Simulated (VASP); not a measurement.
# Relaxed cell of SrMoO3: a test of cutoff and mesh, part 2 of 2

How far does the relaxed cell of SrMoO3 depend on cutoff and k mesh? The starting structure is a computed structure from the Materials Project. The first relaxation on each setting starts from this cell expanded by 3 % in volume.

VASP 6.6.1.

Results so far: reference 12.36 Å³ an atom; a cutoff of 400 eV 12.09 Å³ an atom.

## (4) Relaxation with a 4×4×4 mesh

Level of this step: PBEsol, no spin polarisation; plane waves and PAW (Mo_sv, Sr_sv, O) (VASP).

Against step 2 the input has a 4×4×4 mesh. This run starts from the cell of an earlier relaxation, which isn't shown; the restart sets up the plane waves anew.

Contents of INCAR:

```
SYSTEM = SrMoO3
PREC = Accurate
ENCUT = 520
EDIFF = 1E-06
NELM = 100
ISMEAR = 1
SIGMA = 0.15
LREAL = .FALSE.
ALGO = Normal
GGA = PS
NBANDS = 27
LASPH = .TRUE.
LORBIT = 11
LWAVE = .FALSE.
LCHARG = .FALSE.
KPAR = 8
IBRION = 2
NSW = 50
ISIF = 3
EDIFFG = -0.006
```

Contents of POSCAR:

```
SrMoO3
1.0
    3.9565601110      0.0000000000      0.0000000000
    0.0000000000      3.9565601110      0.0000000000
    0.0000000000      0.0000000000      3.9565601110
Mo Sr O
1 1 3
Direct
    0.0000000000      0.0000000000      0.0000000000
    0.5000000000      0.5000000000      0.5000000000
    0.0000000000      0.0000000000      0.5000000000
    0.0000000000      0.5000000000      0.0000000000
    0.5000000000      0.0000000000      0.0000000000
```

Contents of KPOINTS:

```
Automatic mesh
0
Gamma
4 4 4
0 0 0
```

The projector-augmented-wave data sets are Mo_sv, Sr_sv and O (PBE family, release 64).

Launch:

```
mpirun -np 8 vasp_std
```

The program printed:

```text
[... set-up lines as in an earlier step ...]
 entering main loop
       N       E                     dE             d eps       ncg     rms          rms(c)
DAV:   1     0.313638222216E+03    0.31364E+03   -0.23858E+04   540   0.156E+03
DAV:   2    -0.323406453528E+02   -0.34598E+03   -0.34039E+03   681   0.394E+02
DAV:   3    -0.475522918429E+02   -0.15212E+02   -0.14961E+02   821   0.814E+01
DAV:   4    -0.477759795948E+02   -0.22369E+00   -0.22291E+00   776   0.719E+00
[...]
DAV:  11    -0.415961629369E+02   -0.10138E-04   -0.33189E-04   652   0.142E-01    0.428E-02
DAV:  12    -0.415961706810E+02   -0.77442E-05   -0.71752E-05   788   0.571E-02    0.205E-02
DAV:  13    -0.415961709893E+02   -0.30827E-06   -0.52709E-06   671   0.123E-02
   1 F= -.41596171E+02 E0= -.41595852E+02  d E =-.415962E+02
[...]
N       E                     dE             d eps       ncg     rms          rms(c)
DAV:   1    -0.415967876216E+02   -0.61694E-03   -0.17809E-02   589   0.111E+00    0.309E-01
DAV:   2    -0.415962101143E+02    0.57751E-03   -0.15342E-03   611   0.290E-01    0.889E-02
DAV:   3    -0.415961359986E+02    0.74116E-04   -0.29508E-04   705   0.120E-01    0.275E-02
DAV:   4    -0.415961334272E+02    0.25714E-05   -0.14562E-05   756   0.243E-02    0.209E-02
DAV:   5    -0.415961332161E+02    0.21114E-06   -0.78551E-06   793   0.139E-02
   2 F= -.41596133E+02 E0= -.41595811E+02  d E =0.377732E-04
 trial-energy change:    0.000038  1 .order    0.000029   -0.000071    0.000129
 step:   0.2993(harm=  0.3553)  dis= 0.00000  next Energy=   -41.596181 (dE=-0.104E-04)
[...]
N       E                     dE             d eps       ncg     rms          rms(c)
DAV:   1    -0.415964959023E+02   -0.36248E-03   -0.87794E-03   602   0.780E-01    0.216E-01
DAV:   2    -0.415962095647E+02    0.28634E-03   -0.75161E-04   618   0.203E-01    0.619E-02
DAV:   3    -0.415961725031E+02    0.37062E-04   -0.14246E-04   718   0.840E-02    0.186E-02
DAV:   4    -0.415961731466E+02   -0.64350E-06   -0.68743E-06   740   0.168E-02
   3 F= -.41596173E+02 E0= -.41595853E+02  d E =-.215727E-05
[...]
reached required accuracy - stopping structural energy minimisation
```

Elapsed: 11 s, on 8 MPI ranks of Intel Xeon 6975P-C (Granite Rapids), shared host; peak memory 1.5 GiB.

OUTCAR, selected parts (step 4):

```text
  Total       -0.0212041     -0.0212041     -0.0212041      0.0000000      0.0000000     -0.0000000
  in kB       -0.5482644     -0.5482644     -0.5482644      0.0000000      0.0000000     -0.0000000
  external PRESSURE =      -0.5482644 kB  Pullay stress =       0.0000000 kB

 POSITION                                       TOTAL-FORCE (eV/Angst)
 -----------------------------------------------------------------------------------
      0.00000      0.00000      0.00000        -0.000000      0.000000      0.000000
      1.97856      1.97856      1.97856         0.000000      0.000000      0.000000
      0.00000      0.00000      1.97856        -0.000000      0.000000      0.000000
     -0.00000      1.97856      0.00000        -0.000000      0.000000      0.000000
      1.97856     -0.00000     -0.00000        -0.000000      0.000000      0.000000
 -----------------------------------------------------------------------------------
    total drift:                                0.000000     -0.000000      0.000000

  FREE ENERGIE OF THE ION-ELECTRON SYSTEM (eV)
  ---------------------------------------------------
  free  energy   TOTEN  =       -41.5961731466 eV

  energy  without entropy=      -41.5952138350  energy(sigma->0) =      -41.59585338

[... 1 part as in an earlier step ...]

[... 3 further parts left out ...]
[key lines of the parts left out:]
E-fermi :   7.6064
```

With a 4×4×4 mesh the cell ends at 12.393 Å³ an atom, +0.28 % from the reference.

## (5) Relaxation with a cutoff of 680 eV

Against step 2 the input has ENCUT = 680. This run starts from the cell of an earlier relaxation, which isn't shown; the restart sets up the plane waves anew.

INCAR, as its differences from that of step 4:

```diff
@@ -2,3 +2,3 @@
 PREC = Accurate
-ENCUT = 520
+ENCUT = 680
 EDIFF = 1E-06
```

POSCAR, as its differences from that of step 4:

```diff
@@ -2,5 +2,5 @@
 1.0
-    3.9565601110      0.0000000000      0.0000000000
-    0.0000000000      3.9565601110      0.0000000000
-    0.0000000000      0.0000000000      3.9565601110
+    3.9525972908      0.0000000000      0.0000000000
+    0.0000000000      3.9525972908      0.0000000000
+    0.0000000000      0.0000000000      3.9525972908
 Mo Sr O
```

Contents of KPOINTS:

```
Automatic mesh
0
Gamma
8 8 8
0 0 0
```

Launch:

```
mpirun -np 8 vasp_std
```

The program printed:

```text
[... set-up lines as in an earlier step ...]
 entering main loop
       N       E                     dE             d eps       ncg     rms          rms(c)
DAV:   1     0.371229509492E+03    0.37123E+03   -0.27595E+04  1890   0.191E+03
DAV:   2    -0.283049797097E+02   -0.39953E+03   -0.39305E+03  2287   0.439E+02
DAV:   3    -0.473736783169E+02   -0.19069E+02   -0.18881E+02  2635   0.935E+01
DAV:   4    -0.478482686122E+02   -0.47459E+00   -0.47189E+00  2892   0.104E+01
[...]
DAV:  11    -0.417621670049E+02   -0.19815E-04   -0.50041E-04  2209   0.163E-01    0.419E-02
DAV:  12    -0.417621743745E+02   -0.73696E-05   -0.66772E-05  2785   0.551E-02    0.194E-02
DAV:  13    -0.417621752012E+02   -0.82667E-06   -0.79003E-06  2374   0.194E-02
   1 F= -.41762175E+02 E0= -.41762998E+02  d E =-.417622E+02
[...]
reached required accuracy - stopping structural energy minimisation
```

Run time: 12 s. Hardware: 8 MPI ranks; peak memory 2.2 GiB; 89 s of CPU time.

Parts of OUTCAR (step 5):

```text
  Total       -0.0119686     -0.0119686     -0.0119686      0.0000000      0.0000000     -0.0000000
  in kB       -0.3105321     -0.3105321     -0.3105321      0.0000000      0.0000000     -0.0000000
  external PRESSURE =      -0.3105321 kB  Pullay stress =       0.0000000 kB

 POSITION                                       TOTAL-FORCE (eV/Angst)
 -----------------------------------------------------------------------------------
      0.00000      0.00000      0.00000         0.000000      0.000000      0.000000
      1.97630      1.97630      1.97630         0.000000      0.000000      0.000000
      0.00000      0.00000      1.97630         0.000000      0.000000      0.000000
      0.00000      1.97630      0.00000         0.000000      0.000000      0.000000
      1.97630      0.00000      0.00000         0.000000      0.000000      0.000000
 -----------------------------------------------------------------------------------
    total drift:                                0.000000      0.000000     -0.000000

  FREE ENERGIE OF THE ION-ELECTRON SYSTEM (eV)
  ---------------------------------------------------
  free  energy   TOTEN  =       -41.7621752012 eV

  energy  without entropy=      -41.7646437872  energy(sigma->0) =      -41.76299806

[... 2 parts as in an earlier step ...]

[... 2 further parts left out ...]
[key lines of the parts left out:]
E-fermi :   7.6383
```

With a cutoff of 680 eV the cell ends at 12.350 Å³ an atom, -0.06 % from the reference.

## (6) Relaxation with a 10×10×10 mesh

Against step 2 the input has a 10×10×10 mesh. This run starts from the cell of an earlier relaxation, which isn't shown; the restart sets up the plane waves anew.

INCAR, as its differences from that of step 5:

```diff
@@ -2,3 +2,3 @@
 PREC = Accurate
-ENCUT = 680
+ENCUT = 520
 EDIFF = 1E-06
```

POSCAR, as its differences from that of step 5:

```diff
@@ -2,5 +2,5 @@
 1.0
-    3.9525972908      0.0000000000      0.0000000000
-    0.0000000000      3.9525972908      0.0000000000
-    0.0000000000      0.0000000000      3.9525972908
+    3.9543419216      0.0000000000      0.0000000000
+    0.0000000000      3.9543419216      0.0000000000
+    0.0000000000      0.0000000000      3.9543419216
 Mo Sr O
```

Contents of KPOINTS:

```
Automatic mesh
0
Gamma
10 10 10
0 0 0
```

Launch:

```
mpirun -np 8 vasp_std
```

The program printed:

```text
[... set-up lines as in an earlier step ...]
 entering main loop
       N       E                     dE             d eps       ncg     rms          rms(c)
DAV:   1     0.320460326356E+03    0.32046E+03   -0.23851E+04  3032   0.156E+03
DAV:   2    -0.313296522256E+02   -0.35179E+03   -0.34569E+03  3656   0.397E+02
DAV:   3    -0.474733755865E+02   -0.16144E+02   -0.16041E+02  4377   0.834E+01
DAV:   4    -0.478160974442E+02   -0.34272E+00   -0.33979E+00  4442   0.858E+00
[...]
DAV:  11    -0.417052647974E+02   -0.20723E-04   -0.48656E-04  3642   0.160E-01    0.431E-02
DAV:  12    -0.417052719083E+02   -0.71110E-05   -0.66946E-05  4376   0.545E-02    0.197E-02
DAV:  13    -0.417052727611E+02   -0.85277E-06   -0.79388E-06  3918   0.191E-02
   1 F= -.41705273E+02 E0= -.41703895E+02  d E =-.417053E+02
[...]
N       E                     dE             d eps       ncg     rms          rms(c)
DAV:   1    -0.417060345147E+02   -0.76261E-03   -0.22087E-02  3304   0.124E+00    0.346E-01
[...]
DAV:   4    -0.417052194145E+02    0.33098E-05   -0.20467E-05  4142   0.297E-02    0.236E-02
DAV:   5    -0.417052194781E+02   -0.63613E-07   -0.12553E-05  4628   0.180E-02    0.101E-02
DAV:   6    -0.417052189032E+02    0.57489E-06   -0.14967E-06  2168   0.782E-03
   2 F= -.41705219E+02 E0= -.41703836E+02  d E =0.538579E-04
 trial-energy change:    0.000054  1 .order    0.000030   -0.000088    0.000148
 step:   0.2566(harm=  0.3737)  dis= 0.00000  next Energy=   -41.705284 (dE=-0.109E-04)
[...]
N       E                     dE             d eps       ncg     rms          rms(c)
DAV:   1    -0.417057264558E+02   -0.50698E-03   -0.12425E-02  3244   0.928E-01    0.258E-01
DAV:   2    -0.417053246407E+02    0.40182E-03   -0.10490E-03  3285   0.241E-01    0.732E-02
DAV:   3    -0.417052732133E+02    0.51427E-04   -0.20343E-04  3805   0.991E-02    0.220E-02
DAV:   4    -0.417052738634E+02   -0.65011E-06   -0.11330E-05  4071   0.220E-02    0.170E-02
DAV:   5    -0.417052763054E+02   -0.24420E-05   -0.64423E-06  4299   0.128E-02    0.762E-03
DAV:   6    -0.417052767986E+02   -0.49320E-06   -0.76455E-07  1900   0.549E-03
   3 F= -.41705277E+02 E0= -.41703898E+02  d E =-.403751E-05
[...]
reached required accuracy - stopping structural energy minimisation
```

Run time: 25 s. Hardware: 8 MPI ranks; peak memory 2 GiB.

Parts of OUTCAR (step 6):

```text
  Total       -0.0061033     -0.0061033     -0.0061033      0.0000000      0.0000000     -0.0000000
  in kB       -0.1580804     -0.1580804     -0.1580804      0.0000000      0.0000000     -0.0000000
  external PRESSURE =      -0.1580804 kB  Pullay stress =       0.0000000 kB

 POSITION                                       TOTAL-FORCE (eV/Angst)
 -----------------------------------------------------------------------------------
      0.00000      0.00000      0.00000         0.000000     -0.000000      0.000000
      1.97744      1.97744      1.97744         0.000000      0.000000      0.000000
      0.00000     -0.00000      1.97744         0.000000      0.000000      0.000000
      0.00000      1.97744      0.00000         0.000000      0.000000      0.000000
      1.97744     -0.00000      0.00000         0.000000     -0.000000      0.000000
 -----------------------------------------------------------------------------------
    total drift:                                0.000000     -0.000000      0.000000

  FREE ENERGIE OF THE ION-ELECTRON SYSTEM (eV)
  ---------------------------------------------------
  free  energy   TOTEN  =       -41.7052767986 eV

  energy  without entropy=      -41.7011395918  energy(sigma->0) =      -41.70389773

[... 1 part as in an earlier step ...]

[... 3 further parts left out ...]
[key lines of the parts left out:]
E-fermi :   7.6330
```

With a 10×10×10 mesh the cell ends at 12.372 Å³ an atom, +0.11 % from the reference.

## (7) Comparison

```tsv
run	volume (Å³/atom)	change (%)	pressure left (GPa)	core minutes
reference	12.358	-	-0.02	7.44
a cutoff of 400 eV	12.086	-2.2	-0.01	6.05
a 4×4×4 mesh	12.393	0.28	-0.05	4.77
a cutoff of 680 eV	12.35	-0.06	-0.03	8.64
a 10×10×10 mesh	12.372	0.11	-0.02	10.7
```

Core minutes are wall time times ranks, summed over the relaxations behind a row (those for a bulk modulus apart), on shared hosts.

## (8) Summary of results

- volume of the reference: 12.36 Å³/atom
- volume against the reference, a cutoff of 400 eV: -2.20 %
- volume against the reference, a 4×4×4 mesh: +0.28 %
- volume against the reference, a cutoff of 680 eV: -0.06 %
- volume against the reference, a 10×10×10 mesh: +0.11 %

What this shows: The volume moves most with a cutoff of 400 eV: -2.20 % against the reference (520 eV, 8×8×8 mesh). On finer settings it changes by -0.06 % with a cutoff of 680 eV and +0.11 % with a 10×10×10 mesh. The relaxations stop with up to 0.05 GPa left, which at a bulk modulus of 50 GPa, to name a scale, is 0.11 % of the volume. That understates it: a restart alone still moved the volume by up to 1.3 %. A cell that shrinks at the lower cutoff is the usual mark of Pulay stress, the error that a plane-wave basis makes when it is kept while the volume changes. Further runs on this material are not shown.

[Lines on the potential files, build, host, timing and source positions are cut from VASP's logs without a mark.]

[Logs are printed without paths, hosts, clocks, repeated set-up lines and the standing remarks that a program may print on its own settings, such as how far it seeks lower states.]

[Hosts, paths, dates, database ids (printed as entryN), source tags and the programs' standing remarks are cut or masked in the printed files.]
